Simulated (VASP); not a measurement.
# MgB2 with PBEsol + D3(BJ): from relaxation to properties

What structure and properties does PBEsol + D3(BJ) give MgB2, and how near are they to the measured ones? The steps: full relaxation (PBEsol + D3(BJ)), second relaxation, single point with fields (PBEsol + D3(BJ)), band structure (PBEsol + D3(BJ)), density of states (PBEsol + D3(BJ)), zone-centre phonons (PBEsol + D3(BJ)), volume scan with PBEsol + D3(BJ), fit for PBEsol + D3(BJ) and core levels (PBEsol + D3(BJ)). Left out of this account: at least 7 further runs (self-consistent run: it repeats an earlier run and gave the same numbers). The start is a cell from a database of measured crystal structures.

Program: VASP 6.6.1. Level of theory: PBEsol with D3(BJ); plane waves and PAW (Mg, B). Results are calculated unless marked as measured.

Experimental background.

For MgB2, hexagonal AlB2-type (high-pressure grown crystals, same values within error for four batches), “Single crystal growth of MgB2 and thermodynamics of Mg-B-N system at high pressure” (2003, arxiv:cond-mat/0301051) gives, by single-crystal X-ray diffraction, Ag K-alpha: lattice constant a 3.085 ± 0.001 Å [common value for four batches with Tc 34.4-38.8 K, equal within two standard deviations …]; lattice constant c 3.518 ± 0.002 Å [common value for four batches with Tc 34.4-38.8 K, equal within two standard deviations …].

For MgB2 (fully dense hot isostatically pressed polycrystal, sample I-1), “Bulk Magnesium Diboride, Mechanical and Superconducting Properties” (2002, arxiv:cond-mat/0212543) gives, by resonant ultrasound spectroscopy: bulk modulus (isotropic polycrystalline aggregate, from measured C11 and C44) 142.5 GPa [polycrystalline aggregate; derived from measured C11 and C44 by isotropic elasticity].

“Multi-Gap Superconductivity in MgB2: Magneto-Raman Spectroscopy” (2007, arxiv:0710.2801) quotes from earlier work for MgB2, hexagonal AlB2-type (single crystals, earlier experiments, 300 K): Raman mode (E2g boron stretching mode at Gamma) about 635 cm⁻¹ [Rounded summary of several literature measurements; very broad, strongly anharmonic line …].

### 1. Set-up

Before any relaxation, the start is as follows. It takes space group P6/mmm (No. 191, hexagonal). The conventional cell has a = 3.085 Å, b = 3.085 Å, c = 3.523 Å, α = 90.00°, β = 90.00°, γ = 120.00°. Nearest to Mg lie 12 B at 2.51 Å. Nearest to B lie 3 B at 1.78 Å and 6 Mg at 2.51 Å. Farther neighbours are not listed.

Structure file:

```cif
data_structure
_symmetry_space_group_name_H-M 'P6/mmm'
_symmetry_Int_Tables_number 191
_cell_length_a 3.0850
_cell_length_b 3.0850
_cell_length_c 3.5230
_cell_angle_alpha 90.000
_cell_angle_beta 90.000
_cell_angle_gamma 120.000
_cell_volume 29.04
loop_
_atom_site_label
_atom_site_type_symbol
_atom_site_symmetry_multiplicity
_atom_site_Wyckoff_symbol
_atom_site_fract_x
_atom_site_fract_y
_atom_site_fract_z
_atom_site_occupancy
Mg1 Mg 1 a 0.00000 0.00000 0.00000 1
B1 B 2 d 0.33333 0.66667 0.50000 1
```

### 2. Full relaxation (PBEsol + D3(BJ))

The start need not lie at this functional's minimum. ISIF = 3 frees volume, shape and positions, and EDIFFG sets the threshold on forces and stress at which the search stops. PBEsol restores the gradient expansion of exchange and is tuned for the cells of solids. A dispersion term adds the long-range attraction that semilocal functionals lack. D3 with Becke-Johnson damping keeps a finite attraction at short range.

INCAR

```
SYSTEM = MgB2
PREC = Accurate
ENCUT = 420
EDIFF = 1E-06
NELM = 100
ISMEAR = 0
SIGMA = 0.05
LREAL = .FALSE.
ALGO = Normal
GGA = PS
IVDW = 12
NBANDS = 10
LORBIT = 11
LWAVE = .FALSE.
LCHARG = .FALSE.
KPAR = 2
IBRION = 2
NSW = 60
ISIF = 3
EDIFFG = -0.01
```

POSCAR

```
MgB2
1.0
    3.0850000000      0.0000000000      0.0000000000
   -1.5425000000      2.6716883707      0.0000000000
    0.0000000000      0.0000000000      3.5230000000
Mg B
1 2
Direct
    0.0000000000      0.0000000000      0.0000000000
    0.3333333333      0.6666666667      0.5000000000
    0.6666666667      0.3333333333      0.5000000000
```

KPOINTS

```
Automatic mesh
0
Gamma
7 7 6
0 0 0
```

The projector-augmented-wave data sets are Mg and B (PBE family, release 64).

Command:

```bash
mpirun -np 2 vasp_std
```

Log:

```text
[banner, memory and clock lines left out]
running    2 mpi-ranks, on    1 nodes
 distrk:  each k-point on    1 cores,    2 groups
 distr:  one band on    1 cores,    1 groups

 POSCAR found type information on POSCAR MgB
 POSCAR found :  2 types and       3 ions
|                                                                             |
|               ----> ADVICE to this user running VASP <----                  |
|                                                                             |
|     You enforced a specific xc type in the INCAR file but a different       |
|     [... a line on the potential file left out ...]
|     I HOPE YOU KNOW WHAT YOU ARE DOING!                                     |
|                                                                             |

 LDA part: xc-table for (Slater+PW92), standard interpolation
 POSCAR, INCAR and KPOINTS ok, starting setup
 FFT: planning ... GRIDC
 FFT: planning ... GRID_SOFT
 FFT: planning ... GRID
 WAVECAR not read
 entering main loop
       N       E                     dE             d eps       ncg     rms          rms(c)
DAV:   1    -0.229097037165E+01   -0.22910E+01   -0.35417E+03   736   0.565E+02
DAV:   2    -0.175151603825E+02   -0.15224E+02   -0.14572E+02   890   0.929E+01
DAV:   3    -0.178001728343E+02   -0.28501E+00   -0.28472E+00   842   0.110E+01
DAV:   4    -0.178007061675E+02   -0.53333E-03   -0.53330E-03   854   0.506E-01
DAV:   5    -0.178007070372E+02   -0.86965E-06   -0.86999E-06   782   0.186E-02    0.516E+00
DAV:   6    -0.164432397878E+02    0.13575E+01   -0.18693E+00   698   0.653E+00    0.238E+00
DAV:   7    -0.162267052706E+02    0.21653E+00   -0.84030E-01   720   0.436E+00    0.748E-01
DAV:   8    -0.162238286069E+02    0.28767E-02   -0.67387E-02   720   0.149E+00    0.297E-01
DAV:   9    -0.162196810195E+02    0.41476E-02   -0.97483E-03   736   0.480E-01    0.553E-02
DAV:  10    -0.162196663939E+02    0.14626E-04   -0.10284E-03   778   0.175E-01    0.307E-02
DAV:  11    -0.162196251000E+02    0.41294E-04   -0.15243E-04   728   0.664E-02    0.177E-03
DAV:  12    -0.162196253041E+02   -0.20403E-06   -0.18455E-06   750   0.100E-02
   1 F= -.16923767E+02 E0= -.16923200E+02  d E =-.169238E+02
 curvature:   0.00 expect dE= 0.000E+00 dE for cont linesearch  0.000E+00
 trial: gam= 0.00000 g(F)=  0.177E-48 g(S)=  0.844E-01 ort = 0.000E+00 (trialstep = 0.100E+01)
 search vector abs. value=  0.844E-01
 bond charge predicted
       N       E                     dE             d eps       ncg     rms          rms(c)
DAV:   1    -0.162054690351E+02    0.14156E-01   -0.57940E-01   686   0.754E+00    0.493E-01
DAV:   2    -0.161999115389E+02    0.55575E-02   -0.83978E-03   684   0.572E-01    0.259E-01
DAV:   3    -0.161983593972E+02    0.15521E-02   -0.41530E-03   706   0.364E-01    0.445E-02
DAV:   4    -0.161983097640E+02    0.49633E-04   -0.15895E-04   690   0.785E-02    0.770E-03
DAV:   5    -0.161983097331E+02    0.30929E-07   -0.21532E-06   734   0.108E-02
   2 F= -.16949663E+02 E0= -.16949607E+02  d E =-.258957E-01
[...]
3 F= -.16954815E+02 E0= -.16954722E+02  d E =-.310475E-01
[...]
4 F= -.16955418E+02 E0= -.16955156E+02  d E =-.603357E-03
 trial-energy change:   -0.000603  1 .order   -0.000621   -0.001051   -0.000191
 step:   1.1913(harm=  1.1531)  dis= 0.00000  next Energy=   -16.955443 (dE=-0.628E-03)
 bond charge predicted
       N       E                     dE             d eps       ncg     rms          rms(c)
DAV:   1    -0.162160209411E+02    0.33109E-03   -0.10047E-03   734   0.208E-01    0.185E-02
DAV:   2    -0.162160004817E+02    0.20459E-04   -0.44314E-05   758   0.386E-02    0.792E-03
DAV:   3    -0.162159963153E+02    0.41664E-05   -0.16694E-05   702   0.200E-02    0.125E-03
DAV:   4    -0.162159962894E+02    0.25894E-07   -0.31640E-07   360   0.406E-03
   5 F= -.16955439E+02 E0= -.16955103E+02  d E =-.624311E-03
 curvature:  -0.57 expect dE=-0.128E-06 dE for cont linesearch -0.121E-06
 trial: gam= 0.00000 g(F)=  0.211E-48 g(S)=  0.227E-06 ort =-0.156E-04 (trialstep = 0.993E+00)
 search vector abs. value=  0.227E-06
 reached required accuracy - stopping structural energy minimisation
```

Run time: 6.6 s. Hardware: 2 MPI ranks of Intel Xeon 6975P-C (Granite Rapids), shared host; peak memory 0.28 GiB.

The logs omit lines about the potential files and the build; timing stands in the text.

OUTCAR, selected parts (step 2):

```text
ion  position               nearest neighbor table
   1  0.000  0.000  0.000-   2 2.51   3 2.51   2 2.51   3 2.51   3 2.51   3 2.51   2 2.51   2 2.51
                             3 2.51   3 2.51   2 2.51   2 2.51
   2  0.333  0.667  0.500-   3 1.78   3 1.78   3 1.78   1 2.51   1 2.51   1 2.51   1 2.51   1 2.51
                             1 2.51
   3  0.667  0.333  0.500-   2 1.78   2 1.78   2 1.78   1 2.51   1 2.51   1 2.51   1 2.51   1 2.51
                             1 2.51

  LATTYP: Found a hexagonal cell.
 ALAT       =     3.0850000000
 C/A-ratio  =     1.1419773096

 Subroutine GETGRP returns: Found 24 space group operations
 (whereof 24 operations were pure point group operations)

The static configuration has the point symmetry D_6h.

 Found     32 irreducible k-points:

   k-points           NKPTS =     32   k-points in BZ     NKDIM =     32   number of bands    NBANDS=     10

   dimension x,y,z NGX =    24 NGY =   24 NGZ =   24
   dimension x,y,z NGXF=    48 NGYF=   48 NGZF=   48

   ENCUT  =  420.0 eV  30.87 Ry    5.56 a.u.   5.16  5.16  5.89*2*pi/ulx,y,z

   NELECT =       8.0000    total number of electrons

 k-points in reciprocal lattice and weights: Automatic mesh
   0.00000000  0.00000000  0.00000000       0.003
   0.14285714 -0.00000000  0.00000000       0.020
   0.28571429  0.00000000  0.00000000       0.020
   0.42857143  0.00000000  0.00000000       0.020
   0.14285714  0.14285714  0.00000000       0.020
   0.28571429  0.14285714  0.00000000       0.041
   0.42857143  0.14285714  0.00000000       0.020
   0.28571429  0.28571429  0.00000000       0.020
   0.00000000  0.00000000  0.16666667       0.007
[...]
0.42857143  0.14285714  0.50000000       0.020
   0.28571429  0.28571429  0.50000000       0.020

 Edisp (eV)   -0.73907

 average (electrostatic) potential at core
       1 -34.9349       2 -25.8547       3 -25.8547

 E-fermi :   5.3854

 k-point     1 :       0.0000    0.0000    0.0000
  band No.  band energies     occupation
      1      -7.1663      2.00000
      2       2.5038      2.00000
      3       5.9226      0.00000
      4       5.9226      0.00000
      5       7.3080      0.00000
      6      12.0027      0.00000
      7      12.0027      0.00000
    ...

 k-point     2 :       0.1429   -0.0000    0.0000
  band No.  band energies     occupation
      1      -6.8025      2.00000
      2       2.8574      2.00000
      3       4.3038      2.00000
      4       5.1739      2.00000
      5       7.6252      0.00000
      6      11.7290      0.00000
      7      13.4915      0.00000
      8      14.6227      0.00000
      9      14.8120      0.00000
    ...

 k-point     3 :       0.2857    0.0000    0.0000
  band No.  band energies     occupation
      1      -5.7239      2.00000
      2       1.3325      2.00000
      3       3.8879      2.00000
      4       4.0393      2.00000
      5       8.5238      0.00000
      6      10.9889      0.00000
      7      11.8674      0.00000
      8      14.9651      0.00000
      9      16.7241      0.00000
    ...

 Edisp (eV)   -0.73944

  Total      -0.00145    -0.00145     0.00314    -0.00000    -0.00000     0.00000
  in kB      -0.08416    -0.08416     0.18198    -0.00000    -0.00000     0.00000
  external pressure =        0.00 kB  Pullay stress =        0.00 kB

  energy-cutoff  :      420.00
  volume of cell :       27.68
      direct lattice vectors                 reciprocal lattice vectors
     3.036746137  0.000000000 -0.000000000     0.329299834  0.190121348 -0.000000000
    -1.518373068  2.629899299  0.000000000    -0.000000000  0.380242696 -0.000000000
     0.000000000  0.000000000  3.465483998     0.000000000 -0.000000000  0.288559982

 POSITION                                       TOTAL-FORCE (eV/Angst)
 -----------------------------------------------------------------------------------
      0.00000      0.00000      0.00000        -0.000000     -0.000000      0.000000
     -0.00000      1.75327      1.73274         0.000000      0.000000     -0.000000
      1.51837      0.87663      1.73274        -0.000000     -0.000000      0.000000
 -----------------------------------------------------------------------------------
    total drift:                                0.000000     -0.000000      0.000000

  FREE ENERGIE OF THE ION-ELECTRON SYSTEM (eV)
  ---------------------------------------------------
  free  energy   TOTEN  =       -16.9554389570 eV

  energy  without entropy=      -16.9547666720  energy(sigma->0) =      -16.95510281

 reached required accuracy - stopping structural energy minimisation

 total charge
# of ion       s       p       d       tot
------------------------------------------
    1        0.163   0.192   0.064   0.419
    2        0.695   1.264   0.000   1.959
    3        0.695   1.264   0.000   1.959
--------------------------------------------------
tot          1.553   2.720   0.064   4.337

[... 3 further parts left out ...]
```

CONTCAR:

```
MgB2
   1.00000000000000
     3.0367461369729201    0.0000000000000000   -0.0000000000000000
    -1.5183730684864600    2.6298992994866373    0.0000000000000000
     0.0000000000000000    0.0000000000000000    3.4654839978822967
  Mg              B
     1     2
Direct
     0.0000000000000000    0.0000000000000000    0.0000000000000000
     0.3333333332999970    0.6666666667000030    0.5000000000000000
     0.6666666667000030    0.3333333332999970    0.5000000000000000
```

The k-mesh is coarse for a metal. The PAW data sets were made with PBE, which is usual practice but a small mismatch for other functionals. Dispersion corrections of this kind ignore metallic screening and tend to overbind metals. The run keeps the 24 symmetry operations of its start, so it cannot find a distortion of lower symmetry.

The steps of the relaxation:

```csv
step,energy less that of the first step (eV),largest force (eV/Å),pressure (GPa),volume (Å³)
1,0.0000,0.0000,-7.20,29.04
2,-0.0259,0.0000,3.04,27.25
3,-0.0310,0.0000,-0.13,27.74
4,-0.0317,0.0000,-0.03,27.69
5,-0.0317,0.0000,0.00,27.68
```

```csv
"conventional cell, symmetrised",before,after,change
a (Å),3.085,3.037,-1.6 %
b (Å),3.085,3.037,-1.6 %
c (Å),3.523,3.465,-1.6 %
volume (Å³/atom),9.68,9.23,-4.7 %
```

Final coordinates:

```xyz
3
Lattice="3.0367 0.0000 0.0000 -1.5184 2.6299 0.0000 0.0000 0.0000 3.4655" Properties=species:S:1:pos:R:3 pbc="T T T"
Mg    0.0000    0.0000    0.0000
B     0.0000    1.7533    1.7327
B     1.5184    0.8766    1.7327
```

Numbers from this step:

```
electrons                              : 8
bands                                  : 10
irreducible k-points                   : 32
symmetry operations                    : 24
free energy (TOTEN)                    : -16.96 eV
energy at zero smearing                : -16.96 eV
Fermi energy                           : 5.385 eV
pressure                               : 4.55e-4 GPa
metallic, judged on the points sampled : yes
SCF cycles over all ionic steps        : 30
```

It ends with forces that vanish by symmetry and a pressure of 0.00 GPa. The volume lies -4.7 % from that of the database's start, part of which can be the thermal and zero-point expansion of its experiment.

[end of part 1 of 5]

[Lines on the potential files, build, host, timing and source positions are cut from VASP's logs without a mark.]

[Logs are printed without paths, hosts, clocks, repeated set-up lines and the standing remarks that a program may print on its own settings, such as how far it seeks lower states.]

[Hosts, paths, dates, database ids (printed as entryN), source tags and the programs' standing remarks are cut or masked in the printed files.]

[A measured line is paired with the nearest computed mode of its activity, which favours agreement.]

[In band tables of VASP the shares of atoms and orbitals are scaled to a sum of 1 inside the atoms' spheres.]
